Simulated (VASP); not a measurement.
# Shielding tensors and field gradients of SrHfO3, part 5 of 6

Wanted: the shieldings and field gradients at the nuclei of SrHfO3. The cell has space group P4mm, a computed entry that need not be the common form of this compound. The start is a computed cell from the Materials Project.

VASP 6.6.1, plane waves and PAW; the level of theory is named at each step.

So far. Step 2 (Ground state): The cell has a gap of 3.58 eV on this mesh and a pressure of -7.8 GPa, which holds the misfit of the given cell and coordinates with this functional, and any error of cutoff, mesh and data sets. Spin-orbit coupling is left out, which can shift or reorder these edges. Forces of up to 0.082 eV/Å remain in these settings, with PBE data sets under LDA.

## Step 4: Cell stretched (continued)

Level of this step: chemical shifts by linear response (GIPAW), LDA; plane waves and PAW (Hf_sv_GW, Sr_sv, O) (VASP).

Ordered as |Vzz| ≥ |Vxx| ≥ |Vyy|, the program's way. Electric field gradients, by row:

| atom | Vxx (V/Å²) | Vyy (V/Å²) | Vzz (V/Å²) | asymmetry |
| --- | --- | --- | --- | --- |
| Hf1 | -0.976 | -0.976 | 1.951 | 0 |
| Sr2 | -1.453 | -1.453 | 2.906 | 0 |
| O3 | 6.587 | 6.587 | -13.17 | 0 |
| O4 | 6.733 | 5.697 | -12.43 | 0.083 |
| O5 | 6.733 | 5.697 | -12.43 | 0.083 |

Against the first shielding run the largest change is +53.8 ppm, on Hf1.

## Step 5: Atoms moved

The atoms are moved at random, which breaks the symmetry and shows how shieldings follow the geometry.

Contents of INCAR:

```
SYSTEM = SrHfO3
PREC = Accurate
ENCUT = 560
EDIFF = 1E-09
NELM = 100
ISMEAR = 0
SIGMA = 0.01
LREAL = .FALSE.
ALGO = Normal
GGA = CA
NBANDS = 26
LASPH = .TRUE.
LWAVE = .FALSE.
LCHARG = .FALSE.
KPAR = 2
LCHIMAG = .TRUE.
LEFG = .TRUE.
DQ = 0.001
ICHIBARE = 1
LNMR_SYM_RED = .TRUE.
```

Contents of POSCAR:

```
SrHfO3
1.0
    4.1381090000      0.0000000000      0.0000000000
    0.0000000000      4.1381090000      0.0000000000
    0.0000000000      0.0000000000      4.1467360000
Hf Sr O
1 1 3
Direct
   -0.0117140000      0.0169960000      1.0289600000
    0.4505230000      0.4887270000      0.4997530000
   -0.0058290000      0.0062900000      0.4956420000
   -0.0061230000      0.4888840000      0.9686100000
    0.5069430000      0.0150330000      0.9704260000
```

Contents of KPOINTS:

```
Automatic mesh
0
Gamma
6 6 6
0 0 0
```

PAW data sets: Hf_sv_GW, Sr_sv and O (LDA family, release 64).

Started as:

```console
mpirun -np 2 vasp_std
```

The log of the run:

```text
[... set-up lines as in an earlier step ...]
 entering main loop
       N       E                     dE             d eps       ncg     rms          rms(c)
DAV:   1     0.292908156472E+03    0.29291E+03   -0.23409E+04  5824   0.159E+03
DAV:   2    -0.397192244056E+02   -0.33263E+03   -0.32473E+03  7654   0.359E+02
DAV:   3    -0.568538925200E+02   -0.17135E+02   -0.17084E+02  7854   0.891E+01
DAV:   4    -0.574740624160E+02   -0.62017E+00   -0.61934E+00  9470   0.989E+00
DAV:   5    -0.574791272213E+02   -0.50648E-02   -0.50645E-02  7526   0.954E-01    0.801E+01
DAV:   6    -0.498465102011E+02    0.76326E+01   -0.42846E+01  6580   0.343E+01    0.696E+01
DAV:   7    -0.495206775528E+02    0.32583E+00   -0.28591E+00  7870   0.109E+01    0.588E+01
DAV:   8    -0.498808953901E+02   -0.36022E+00   -0.16729E+00  7164   0.101E+01    0.791E+01
DAV:   9    -0.494420910527E+02    0.43880E+00   -0.11323E+00  6752   0.787E+00    0.155E+01
DAV:  10    -0.494425297234E+02   -0.43867E-03   -0.26107E-02  8622   0.957E-01    0.564E+00
DAV:  11    -0.494423581705E+02    0.17155E-03   -0.10238E-03  7906   0.191E-01    0.307E+00
DAV:  12    -0.494423303779E+02    0.27793E-04   -0.14637E-04  7906   0.820E-02    0.878E-01
DAV:  13    -0.494423193431E+02    0.11035E-04   -0.64681E-05  9312   0.479E-02    0.222E-01
DAV:  14    -0.494423194356E+02   -0.92488E-07   -0.59109E-06  8394   0.157E-02    0.110E-01
DAV:  15    -0.494423194721E+02   -0.36434E-07   -0.58055E-07  9068   0.466E-03    0.426E-02
DAV:  16    -0.494423194641E+02    0.79563E-08   -0.94907E-08  7954   0.239E-03    0.192E-02
DAV:  17    -0.494423194609E+02    0.31851E-08   -0.30878E-08  7866   0.108E-03    0.257E-03
DAV:  18    -0.494423194607E+02    0.20646E-09   -0.28008E-09  6706   0.415E-04
ion   1
     0.0000000     0.0967289    -0.7776118     1.0891986     0.4880228    -0.1809261
     0.0000654     0.0967289    -0.7776118     1.0891986     0.4880228    -0.1809261
     0.0000901     0.0967289    -0.7776118     1.0891986     0.4880228    -0.1809261
     0.0001241     0.0967289    -0.7776118     1.0891986     0.4880228    -0.1809261
     0.0001709     0.0967289    -0.7776118     1.0891986     0.4880228    -0.1809261

     0.0000000     3.6616135   -42.3452200    51.4713292    25.7482868     0.6672845
     0.0000654     3.6604360   -42.3192336    51.4383877    25.7333317     0.6630414
     0.0000901     3.6599342   -42.3070148    51.4227347    25.7263463     0.6608828
     0.0001241     3.6592073   -42.2885002    51.3989107    25.7157917     0.6575064
     0.0001709     3.6581638   -42.2605765    51.3628124    25.6999207     0.6522474

ion   2
     0.0000000     0.1387845    -0.0993011    -0.0002309    -0.1610493    -0.0224673
     0.0000516     0.1387845    -0.0993011    -0.0002309    -0.1610493    -0.0224673
     0.0000711     0.1387845    -0.0993011    -0.0002309    -0.1610493    -0.0224673
     0.0000979     0.1387845    -0.0993011    -0.0002309    -0.1610493    -0.0224673
     0.0001348     0.1387845    -0.0993011    -0.0002309    -0.1610493    -0.0224673

     0.0000000     0.7833739    -2.1550357     1.2305858    -3.4384099    -1.6892658
     0.0000516     0.7833560    -2.1549213     1.2305206    -3.4382313    -1.6891687
     0.0000711     0.7833471    -2.1548591     1.2304855    -3.4381346    -1.6891158
     0.0000979     0.7833334    -2.1547594     1.2304294    -3.4379798    -1.6890308
     0.0001348     0.7833125    -2.1546004     1.2303404    -3.4377333    -1.6888951

ion   3
     0.0000000     0.2768578     0.1436327    11.0748103     0.0422210     0.1228731
     0.0000293     0.2768578     0.1436327    11.0748103     0.0422210     0.1228731
     0.0000403     0.2768578     0.1436327    11.0748102     0.0422210     0.1228731
     0.0000555     0.2768578     0.1436327    11.0748101     0.0422210     0.1228731
     0.0000765     0.2768578     0.1436327    11.0748099     0.0422210     0.1228731

     0.0000000     0.7547869     0.4964640    27.5075173     0.0420243     0.4125003
     0.0000293     0.7547867     0.4964638    27.5075111     0.0420243     0.4125002
     0.0000403     0.7547866     0.4964638    27.5075070     0.0420243     0.4125001
     0.0000555     0.7547864     0.4964636    27.5075000     0.0420243     0.4125000
     0.0000765     0.7547860     0.4964634    27.5074883     0.0420243     0.4124998

ion   4
     0.0000000     0.0374714    -1.1347746    -3.6264379    -0.3404871    -6.0511836
     0.0000293     0.0374714    -1.1347746    -3.6264378    -0.3404871    -6.0511836
     0.0000403     0.0374714    -1.1347746    -3.6264378    -0.3404871    -6.0511835
     0.0000555     0.0374714    -1.1347745    -3.6264378    -0.3404871    -6.0511835
     0.0000765     0.0374714    -1.1347745    -3.6264377    -0.3404871    -6.0511834

     0.0000000     0.0761405    -3.0026777    -8.3525656    -0.8750609   -13.4772841
     0.0000293     0.0761405    -3.0026770    -8.3525639    -0.8750607   -13.4772813
     0.0000403     0.0761405    -3.0026765    -8.3525627    -0.8750605   -13.4772795
     0.0000555     0.0761405    -3.0026757    -8.3525607    -0.8750603   -13.4772763
     0.0000765     0.0761404    -3.0026744    -8.3525573    -0.8750599   -13.4772710

ion   5
     0.0000000    -0.0617813    -0.4269272    -3.2244203     0.6246341     5.8674985
     0.0000293    -0.0617813    -0.4269272    -3.2244203     0.6246341     5.8674984
     0.0000403    -0.0617813    -0.4269272    -3.2244203     0.6246341     5.8674984
     0.0000555    -0.0617813    -0.4269272    -3.2244202     0.6246341     5.8674984
     0.0000765    -0.0617813    -0.4269272    -3.2244202     0.6246341     5.8674983

     0.0000000    -0.1500667    -1.1935319    -7.0704174     1.5771652    12.8422241
     0.0000293    -0.1500666    -1.1935316    -7.0704160     1.5771648    12.8422215
     0.0000403    -0.1500666    -1.1935314    -7.0704150     1.5771646    12.8422198
     0.0000555    -0.1500666    -1.1935311    -7.0704134     1.5771642    12.8422168
     0.0000765    -0.1500665    -1.1935305    -7.0704106     1.5771635    12.8422119

   1 F= -.49442319E+02 E0= -.49442319E+02  d E =-.255211E-53
DAV:   1    -0.449121083984E+03   -0.44912E+03    0.00000E+00     0   0.000E+00
DAV:   2    -0.449121083984E+03    0.00000E+00    0.00000E+00     0   0.000E+00
BDIR= 1  IDIR= 2  IQ= -1
DAV:   1    -0.898228275770E+03   -0.89823E+03   -0.43836E-02  6100   0.125E+00
DAV:   2    -0.898228575937E+03   -0.30017E-03   -0.30017E-03  7972   0.306E-01
DAV:   3    -0.898228581627E+03   -0.56898E-05   -0.56899E-05  8714   0.313E-02
DAV:   4    -0.898228581657E+03   -0.30474E-07   -0.30448E-07  7990   0.270E-03
DAV:   5    -0.898228581658E+03   -0.51989E-09   -0.55497E-09  6886   0.231E-04
[...]
N       E                     dE             d eps       ncg     rms
RMM:   1    -0.143785904485E+03   -0.14379E+03   -0.18307E+02  9475   0.602E+01
RMM:   2    -0.149771852113E+03   -0.59859E+01   -0.16984E+01 11305   0.111E+01
RMM:   3    -0.150131483889E+03   -0.35963E+00   -0.80352E-01 11637   0.222E+00
RMM:   4    -0.150152741360E+03   -0.21257E-01   -0.55251E-02 11923   0.518E-01
RMM:   5    -0.150153973210E+03   -0.12318E-02   -0.33551E-03 11901   0.112E-01
RMM:   6    -0.150154058150E+03   -0.84941E-04   -0.26056E-04 11937   0.269E-02
RMM:   7    -0.150154063620E+03   -0.54692E-05   -0.16800E-05 11318   0.624E-03
RMM:   8    -0.150154063984E+03   -0.36477E-06   -0.11286E-06  9512   0.154E-03
RMM:   9    -0.150154064019E+03   -0.34852E-07   -0.15238E-07  8044   0.423E-04
RMM:  10    -0.150154064021E+03   -0.21588E-08   -0.62106E-09  6269   0.128E-04
RMM:  11    -0.150154064021E+03   -0.14535E-09   -0.43863E-10  4568   0.669E-05
BDIR= 3  IDIR= 1  IQ=  0
DAV:   1    -0.898242253080E+03   -0.89824E+03   -0.55705E-10  3536   0.186E-04
DAV:   2    -0.898242253080E+03    0.18304E-10   -0.14205E-10  3394   0.721E-05
       N       E                     dE             d eps       ncg     rms
RMM:   1    -0.143744446894E+03   -0.14374E+03   -0.18268E+02  9470   0.602E+01
RMM:   2    -0.149761766015E+03   -0.60173E+01   -0.17060E+01 11305   0.111E+01
RMM:   3    -0.150122879246E+03   -0.36111E+00   -0.80614E-01 11637   0.223E+00
RMM:   4    -0.150144152327E+03   -0.21273E-01   -0.55199E-02 11920   0.518E-01
RMM:   5    -0.150145384782E+03   -0.12325E-02   -0.33676E-03 11900   0.112E-01
RMM:   6    -0.150145469008E+03   -0.84226E-04   -0.25519E-04 11933   0.268E-02
RMM:   7    -0.150145474515E+03   -0.55073E-05   -0.17602E-05 11338   0.625E-03
RMM:   8    -0.150145474874E+03   -0.35884E-06   -0.11073E-06  9517   0.153E-03
RMM:   9    -0.150145474907E+03   -0.33284E-07   -0.14305E-07  8052   0.421E-04
RMM:  10    -0.150145474910E+03   -0.21146E-08   -0.61689E-09  6270   0.128E-04
RMM:  11    -0.150145474910E+03   -0.14481E-09   -0.43805E-10  4575   0.669E-05
BDIR= 3  IDIR= 1  IQ=  1
DAV:   1    -0.898243968940E+03   -0.89824E+03   -0.43923E-02  6106   0.125E+00
DAV:   2    -0.898244265931E+03   -0.29699E-03   -0.29699E-03  7932   0.303E-01
DAV:   3    -0.898244271693E+03   -0.57627E-05   -0.57627E-05  8798   0.311E-02
DAV:   4    -0.898244271723E+03   -0.29647E-07   -0.29632E-07  8002   0.267E-03
DAV:   5    -0.898244271724E+03   -0.55832E-09   -0.54327E-09  6766   0.226E-04
       N       E                     dE             d eps       ncg     rms
RMM:   1    -0.143719737467E+03   -0.14372E+03   -0.18246E+02  9468   0.602E+01
RMM:   2    -0.149747913233E+03   -0.60282E+01   -0.17047E+01 11302   0.111E+01
RMM:   3    -0.150113417199E+03   -0.36550E+00   -0.81496E-01 11637   0.223E+00
RMM:   4    -0.150134856257E+03   -0.21439E-01   -0.55266E-02 11926   0.519E-01
RMM:   5    -0.150136087018E+03   -0.12308E-02   -0.33583E-03 11903   0.112E-01
RMM:   6    -0.150136171052E+03   -0.84034E-04   -0.25590E-04 11929   0.268E-02
RMM:   7    -0.150136176558E+03   -0.55055E-05   -0.17473E-05 11323   0.625E-03
RMM:   8    -0.150136176916E+03   -0.35812E-06   -0.11064E-06  9529   0.154E-03
RMM:   9    -0.150136176949E+03   -0.33118E-07   -0.14162E-07  8048   0.421E-04
RMM:  10    -0.150136176951E+03   -0.21033E-08   -0.61453E-09  6274   0.128E-04
RMM:  11    -0.150136176951E+03   -0.14248E-09   -0.42473E-10  4580   0.670E-05
BDIR= 3  IDIR= 2  IQ= -1
DAV:   1    -0.898228275770E+03   -0.89823E+03   -0.43836E-02  6100   0.125E+00
DAV:   2    -0.898228575937E+03   -0.30017E-03   -0.30017E-03  7972   0.306E-01
DAV:   3    -0.898228581627E+03   -0.56899E-05   -0.56899E-05  8714   0.313E-02
DAV:   4    -0.898228581657E+03   -0.30425E-07   -0.30448E-07  7990   0.270E-03
DAV:   5    -0.898228581658E+03   -0.52751E-09   -0.55498E-09  6894   0.231E-04
       N       E                     dE             d eps       ncg     rms
RMM:   1    -0.143970495763E+03   -0.14397E+03   -0.18454E+02  9506   0.600E+01
RMM:   2    -0.149759813102E+03   -0.57893E+01   -0.16436E+01 11290   0.109E+01
RMM:   3    -0.150115349342E+03   -0.35554E+00   -0.80977E-01 11591   0.220E+00
RMM:   4    -0.150136288713E+03   -0.20939E-01   -0.53554E-02 11954   0.511E-01
RMM:   5    -0.150137505377E+03   -0.12167E-02   -0.33212E-03 11848   0.111E-01
RMM:   6    -0.150137588125E+03   -0.82748E-04   -0.24601E-04 11921   0.267E-02
RMM:   7    -0.150137594265E+03   -0.61400E-05   -0.20046E-05 11210   0.643E-03
RMM:   8    -0.150137594689E+03   -0.42364E-06   -0.12443E-06  9538   0.157E-03
RMM:   9    -0.150137594724E+03   -0.34832E-07   -0.13181E-07  8013   0.421E-04
RMM:  10    -0.150137594726E+03   -0.26882E-08   -0.73524E-09  6184   0.129E-04
RMM:  11    -0.150137594726E+03   -0.24090E-09   -0.94523E-10  4568   0.688E-05
BDIR= 3  IDIR= 2  IQ=  0
DAV:   1    -0.898242253080E+03   -0.89824E+03   -0.55674E-10  3536   0.186E-04
DAV:   2    -0.898242253080E+03   -0.14097E-10   -0.13929E-10  3394   0.721E-05
       N       E                     dE             d eps       ncg     rms
RMM:   1    -0.143983634285E+03   -0.14398E+03   -0.18467E+02  9507   0.600E+01
RMM:   2    -0.149751904273E+03   -0.57683E+01   -0.16364E+01 11287   0.109E+01
RMM:   3    -0.150108306186E+03   -0.35640E+00   -0.80963E-01 11588   0.220E+00
RMM:   4    -0.150129315486E+03   -0.21009E-01   -0.53760E-02 11951   0.512E-01
RMM:   5    -0.150130538645E+03   -0.12232E-02   -0.33561E-03 11849   0.111E-01
RMM:   6    -0.150130621877E+03   -0.83232E-04   -0.24300E-04 11923   0.266E-02
RMM:   7    -0.150130627861E+03   -0.59841E-05   -0.19130E-05 11220   0.641E-03
RMM:   8    -0.150130628287E+03   -0.42531E-06   -0.12351E-06  9529   0.157E-03
RMM:   9    -0.150130628322E+03   -0.35695E-07   -0.13889E-07  7995   0.421E-04
RMM:  10    -0.150130628325E+03   -0.27118E-08   -0.72690E-09  6174   0.129E-04
RMM:  11    -0.150130628325E+03   -0.23954E-09   -0.93332E-10  4571   0.687E-05
BDIR= 3  IDIR= 2  IQ=  1
DAV:   1    -0.898255618153E+03   -0.89826E+03   -0.43813E-02  6094   0.125E+00
DAV:   2    -0.898255918323E+03   -0.30017E-03   -0.30017E-03  7974   0.306E-01
DAV:   3    -0.898255924011E+03   -0.56882E-05   -0.56882E-05  8704   0.313E-02
DAV:   4    -0.898255924041E+03   -0.30629E-07   -0.30646E-07  7980   0.270E-03
DAV:   5    -0.898255924042E+03   -0.57639E-09   -0.56088E-09  6952   0.232E-04
       N       E                     dE             d eps       ncg     rms
RMM:   1    -0.143951483876E+03   -0.14395E+03   -0.18436E+02  9504   0.600E+01
RMM:   2    -0.149740489651E+03   -0.57890E+01   -0.16399E+01 11286   0.109E+01
RMM:   3    -0.150100575740E+03   -0.36009E+00   -0.81468E-01 11589   0.221E+00
RMM:   4    -0.150121634078E+03   -0.21058E-01   -0.53565E-02 11947   0.512E-01
RMM:   5    -0.150122858424E+03   -0.12243E-02   -0.33814E-03 11846   0.111E-01
RMM:   6    -0.150122941644E+03   -0.83220E-04   -0.24158E-04 11925   0.266E-02
RMM:   7    -0.150122947594E+03   -0.59499E-05   -0.19039E-05 11233   0.643E-03
RMM:   8    -0.150122948015E+03   -0.42107E-06   -0.12077E-06  9514   0.157E-03
RMM:   9    -0.150122948052E+03   -0.37456E-07   -0.16015E-07  8019   0.425E-04
RMM:  10    -0.150122948055E+03   -0.25976E-08   -0.70602E-09  6190   0.129E-04
RMM:  11    -0.150122948055E+03   -0.22351E-09   -0.82855E-10  4582   0.684E-05
       N       E                     dE             d eps       ncg     rms
RLQ:   1    -0.155440293435E+01   -0.15544E+01   -0.38632E+00  9081   0.911E+00
RLQ:   2    -0.163318211118E+01   -0.78779E-01   -0.14671E-01 10794   0.114E+00
RLQ:   3    -0.163762959849E+01   -0.44475E-02   -0.10779E-02 11159   0.224E-01
RLQ:   4    -0.163791443725E+01   -0.28484E-03   -0.69112E-04 11932   0.563E-02
RLQ:   5    -0.163793348618E+01   -0.19049E-04   -0.50437E-05 11391   0.134E-02
RLQ:   6    -0.163793483319E+01   -0.13470E-05   -0.37037E-06 10339   0.316E-03
RLQ:   7    -0.163793491010E+01   -0.76912E-07   -0.18113E-07  8086   0.724E-04
RLQ:   8    -0.163793491452E+01   -0.44151E-08   -0.13470E-08  7303   0.199E-04
RLQ:   9    -0.163793491481E+01   -0.29133E-09   -0.69463E-10  5092   0.749E-05
```

Elapsed: 14 min, on 2 MPI ranks of Intel Xeon 6975P-C (Granite Rapids), shared host; peak memory 2.7 GiB; 27 min of CPU time.

(Part 5 of 6 ends here.)

[Lines on the potential files, build, host, timing and source positions are cut from VASP's logs without a mark.]

[Logs are printed without paths, hosts, clocks, repeated set-up lines and the standing remarks that a program may print on its own settings, such as how far it seeks lower states.]

[Hosts, paths, dates, database ids (printed as entryN), source tags and the programs' standing remarks are cut or masked in the printed files.]
